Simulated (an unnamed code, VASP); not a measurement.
# SnS2 (Berndtite-2T) in two plane-wave programs, part 2 of 2

Aim: how closely do two programs agree when they are given the same cell, functional and k mesh? The cell is taken from a series of VASP runs on this material, whose earlier steps may have relaxed, scaled or displaced it; both programs get it as it stands.

VASP 6.6.1 and the unnamed code.

So far: Starting point; VASP: zone-centre phonons, PBE with D3(BJ).

## 3. The unnamed code: zone-centre phonons, PBE with D3(BJ)

Level of this step: the unnamed code beside VASP: Kohn-Sham DFT, plane waves, PBE with D3(BJ) (unnamed code).

The unnamed code runs on its default PAW (the set named soft_2) files.

The same cell, functional, mesh and smearing now go to the unnamed code, which takes its cutoff from its data sets.

File input.yaml:

```yaml
crystal:
  lattice:
    - [3.6656858516, 0.0, 0.0]
    - [-1.8328429258, 3.1745770698, 0.0]
    - [0.0, 0.0, 5.8070659401]
  atoms:
    - { symbol: Sn, position: [0.0, 0.0, 0.0] }
    - { symbol: S, position: [0.3333333333, 0.6666666667, 0.2547193894] }
    - { symbol: S, position: [0.6666666667, 0.3333333333, 0.7452806106] }
hamiltonian:
  xc: pbe
  pseudopotentials: { kind: paw }
  dispersion: d3bj
kpoints:
  mp_grid: { grid: [14, 14, 8] }
scf:
  occupations: { method: gaussian, width: 0.05 }
phonons:
  method: dfpt
  qpoints: [[0, 0, 0]]
```

On the command line:

```console
> dft run input.yaml --threads 4 --pin off --max-ram 9216MiB --backend cpu --events-out ev --progress --plain --runs-dir out
```

Numbers of over 12 decimals in the logs are rounded to 6 here.

The log of the run:

```text
Engine: dft, aarch64-unknown-linux-gnu
Pseudopotentials: kind: paw
Pseudopotential: Sn, paw, valence charge 14, recommended cutoff 420 eV (normal), Sn.paw
Pseudopotential: S, paw, valence charge 6, recommended cutoff 420 eV (normal), S.paw
Functional definition: PBE
  parameter kappa = 0.804
  parameter beta = 0.066725
  exchange = pbe_x(kappa = kappa, mu = beta*pi^2/3)
  correlation = pbe_c(beta = beta)
Crystal: 3 atoms, lattice volume = 67.577 Å³
Basis set: ecut = 420 eV, 1315 PW (Γ), exchange–correlation on 50×50×80 points (8 copies of the dense FFT grid, shifted against one another)
Bands: 17, of which v1, the nominal top of the filled ones, is band 13 counted from 1 (12 counted from 0)
Symmetry: 12 space group operations
k-points: 429 of 1568 (irreducible under 2 space group operations, time reversal used)
Non-local potential: Sn, projectors of the file, l = 0: 2, l = 1: 2, l = 2: 2, l = 3: 2
Non-local potential: S, projectors of the file, l = 0: 2, l = 1: 2, l = 2: 2
PAW form: soft (Blöchl's): semilocal exchange-correlation on the pseudo side does not see the compensation charge
PAW one-centre angular grid: Sn, 590 points (default); XC on 64 Gauss nodes
PAW one-centre angular grid: S, 110 points (default); XC on 64 Gauss nodes
Initial density: superposition of atomic densities (neutral atoms: chi_scale 0, normalization atom), corrected by the library's trained network
Initial wavefunctions: pseudopotential atomic-orbital guess
Functional: x = pbe(κ = 0.804, μ = 0.219515), c = pbe(β = 0.066725)
SCF iter   1: F=—  HF=-7830.400346 eV  |F-HF|=—  |Δ(HF+E_count)|=         —  Δρ=1.12e-3  dr2=5.95e-4  ethr=1.77e-3  ⟨swp⟩=6.2  Hψ=42789  notcnv=0
preconditioner: auto → Resta (q_TF=auto, 2.327 Å⁻¹)  ε∞=3.1  [insulator: Δε(μ)=1.266 eV  Ē_g=16.034 eV  σ=0.050 eV  W_gap=1.00  n_scr=22 (ndim 8)  ℏωp=23.0 eV  f_vac=0.018  D(μ)=0.00/eV (n_scr^D=0)  ε∞_Penn≈3.1]
SCF iter   2: F=—  HF=-7830.399766 eV  |F-HF|=—  |Δ(HF+E_count)|=   5.80e-4  Δρ=6.05e-4  dr2=2.39e-4  ethr=2.29e-6  ⟨swp⟩=2.0  Hψ=16387  notcnv=0
SCF iter   3: F=—  HF=-7830.399951 eV  |F-HF|=—  |Δ(HF+E_count)|=   1.85e-4  Δρ=3.77e-4  dr2=7.18e-5  ethr=9.18e-7  ⟨swp⟩=2.0  Hψ=12870  notcnv=0
SCF iter   4: F=—  HF=-7830.399914 eV  |F-HF|=—  |Δ(HF+E_count)|=   3.71e-5  Δρ=1.54e-4  dr2=1.27e-5  ethr=2.76e-7  ⟨swp⟩=2.0  Hψ=9528  notcnv=0
SCF iter   5: F=—  HF=-7830.399911 eV  |F-HF|=—  |Δ(HF+E_count)|=   2.69e-6  Δρ=4.53e-5  dr2=2.45e-6  ethr=4.88e-8  ⟨swp⟩=2.0  Hψ=12870  notcnv=0
SCF iter   6: F=—  HF=-7830.399910 eV  |F-HF|=—  |Δ(HF+E_count)|=   1.13e-6  Δρ=2.30e-5  dr2=3.98e-7  ethr=9.43e-9  ⟨swp⟩=2.3  Hψ=8979  notcnv=0
SCF iter   7: F=—  HF=-7830.399910 eV  |F-HF|=—  |Δ(HF+E_count)|=   1.31e-7  Δρ=6.09e-6  dr2=2.59e-8  ethr=1.53e-9  ⟨swp⟩=2.0  Hψ=12870  notcnv=0
SCF iter   8: F=—  HF=-7830.399910 eV  |F-HF|=—  |Δ(HF+E_count)|=   9.64e-9  Δρ=1.03e-6  dr2=7.79e-10  ethr=9.96e-11  ⟨swp⟩=2.0  Hψ=12870  notcnv=0
SCF iter   9: F=-7830.399910 eV  HF=-7830.399910 eV  |F-HF|=3.64e-12  |Δ(HF+E_count)|=  2.66e-10  Δρ=5.40e-8  dr2=1.92e-12  ethr=1.00e-12  ⟨swp⟩=5.1  Hψ=40439  notcnv=0
SCF 1 converged in 9 iterations: F = -7830.399910 eV  dr2 = 1.92e-12
  greatest PAW one-centre occupation: 0.993 electrons in one spin orbital (limit 2), on the Sn atom at site 0 (counted from 0), in its partial waves of l = 2
DFPT response loops at Γ: preconditioner auto → Resta (q_TF=auto, 2.327 Å⁻¹)  ε∞=6.9 (no band partly filled); β = 1.00, the filter's whole step (`scf.mixing.beta` (0.50) is not read by the response loops at its default; to damp them type it under 1.00, their step now; it binds the ground state too); Broyden in place of MSR1
SCF converged after 9 iterations
Free energy (F): -7830.399910 eV
Harris-Foulkes:  -7830.399910 eV  (|F-HF|=3.64e-12)
Internal energy: -7830.399910 eV  (E = F + TS)
E sigma→0 (E₀):  -7830.399910 eV
Fermi energy:    7.338340 eV
--- Per-component energies (eV) ---
  E_band       = -116.494555
  E_kinetic    = 400.656485
  E_local      = -1540.815242  (includes V_loc(G=0)·N_el)
  E_nonlocal   = 27.033928
  E_hartree    = 820.193880
  E_xc         = -574.808612
  E_vxc        = -268.889484  (∫ρ·V_xc dr)
  E_paw        = -5343.192118  (= ΣΔE_a)
  E_vpaw       = -374.868000  (= ΣTr[D̂ρ^β])
  E_aug_tail   = 0.000003  (compensation charges beyond the density's cutoff)
  E_ewald      = -1618.481595
  E_disp       = -0.986638  (pairwise vdW)
  E_smearing   = -0.000000  (= −TS)
  E_closure    = -0.000000  (closes the sum)
  Σ components = -7830.399910   (vs F -7830.399910, Δ=0.00e0)
--- Band table (eV; the first three rows and the last of 429) ---
  k-point 0: bands = [... 9 lower, 5.9661, 6.2043, 6.2043, 6.6976, 8.4194, 10.2160, 12.0061, 12.0061]
  k-point 1: bands = [... 9 lower, 5.9425, 6.2365, 6.2365, 6.3337, 8.6977, 10.2298, 11.9589, 11.9589]
  k-point 2: bands = [... 9 lower, 5.9006, 5.9006, 6.2996, 6.2996, 9.1671, 10.2612, 11.8496, 11.8496]
  k-point 428: bands = [... 9 lower, 3.4250, 4.0852, 5.0878, 5.9695, 8.8784, 12.4987, 13.3266, 13.4343]
--- Phonons (Γ-DFPT): 4 representative perturbations + reference, on 429 of 1568 k-points (Σ response iterations 12) ---
  k mesh reduced under 2 symmetry operations, with k and −k counted as one. Each operation leaves every solved perturbation unchanged. A smaller set is not used because it would not reduce the number of displacements times k-points to solve
  ASR residual: 9.325e-5 → 0.000e0 eV/Å²; symmetrization residual: 6.503e-6 eV/Å²
  pairwise dispersion correction: d3bj (s6 = 1.0, s8 = 0.7875, a1 = 0.4289, a2_bohr = 4.4407), with the weights of each atom's references fixed at the reference crystal's, and the forces and stress that the weights' published response gives there kept as a pressure on the atom's counted neighbours (hamiltonian.dispersion)
  ASR residual per site (eV/Å²): 5.54e-5 9.32e-5 9.32e-5
  Γ frequencies (cm⁻¹): 0.00 0.00 0.00 201.77 201.77 207.38 207.38 307.72 334.08
  non-analytic LO–TO correction: not included (Born effective charges unavailable; polar crystals: no LO–TO splitting at Γ)
--- Phonons (arbitrary-q DFPT): 1 explicit q-point ---
  q = [0, 0, 0] (of the zone-centre solve; hermiticity 7.11e-7, symmetrization 9.20e-8): -0.00 0.00 0.00 201.77 201.77 207.38 207.38 307.72 334.08
  sum rule: each row above includes the acoustic sum rule's correction from the zone centre's row sums; it moved no ω² by more than (0.89 cm⁻¹)²
```

Run time: 49 s. Hardware: 4 threads of Arm Neoverse V2, shared host; peak memory 1.8 GiB.

In the SCF lines HF is the Harris–Foulkes energy and dr2 the Hartree energy of the density residual, in eV; the loop may stop once dr2 is under the threshold and the program's other checks hold. Hψ counts applications of the Hamiltonian.

## 4. Differences

Known differences besides the potentials themselves: the cutoff is 420 eV in the unnamed code and 400 eV in VASP; VASP leaves aspherical gradient terms in its spheres out (LASPH is not set), the unnamed code keeps them; the unnamed code takes the dispersion share of the force constants at frozen C6 weights, VASP differentiates the full forces; VASP uses finite displacements, the unnamed code perturbation theory. Total energies have different zeros and are not compared.

Both answers:

```tsv
quantity	unnamed code	VASP	difference
optical mode 1 to 2 (cm⁻¹)	201.8	201.5	+0.15 %
optical mode 3 to 4 (cm⁻¹)	207.4	206.9	+0.26 %
optical mode 5 (cm⁻¹)	307.7	308.0	-0.08 %
optical mode 6 (cm⁻¹)	334.1	334.7	-0.19 %
```

Modes are paired by rising frequency and degeneracy, not by their patterns, so a pair may still set unlike modes beside each other.

## 5. Outcome

```json
{
 "r.m.s. difference of the optical zone-centre modes, each program's sorted by frequency (zone-centre phonons, PBE with D3(BJ))": "0.44 cm⁻¹"
}
```

The r.m.s. difference of the optical zone-centre modes, each program's sorted by frequency is 0.44 cm⁻¹ (zone-centre phonons, PBE with D3(BJ)). Such differences can come from data sets, numerical settings and the points named under the comparisons, not from the functional's error against experiment.

[Lines on the potential files, build, host, timing and source positions are cut from VASP's logs without a mark.]

[Logs are printed without paths, hosts, clocks, repeated set-up lines and the standing remarks that a program may print on its own settings, such as how far it seeks lower states.]

[Hosts, paths, dates, database ids (printed as entryN), source tags and the programs' standing remarks are cut or masked in the printed files.]
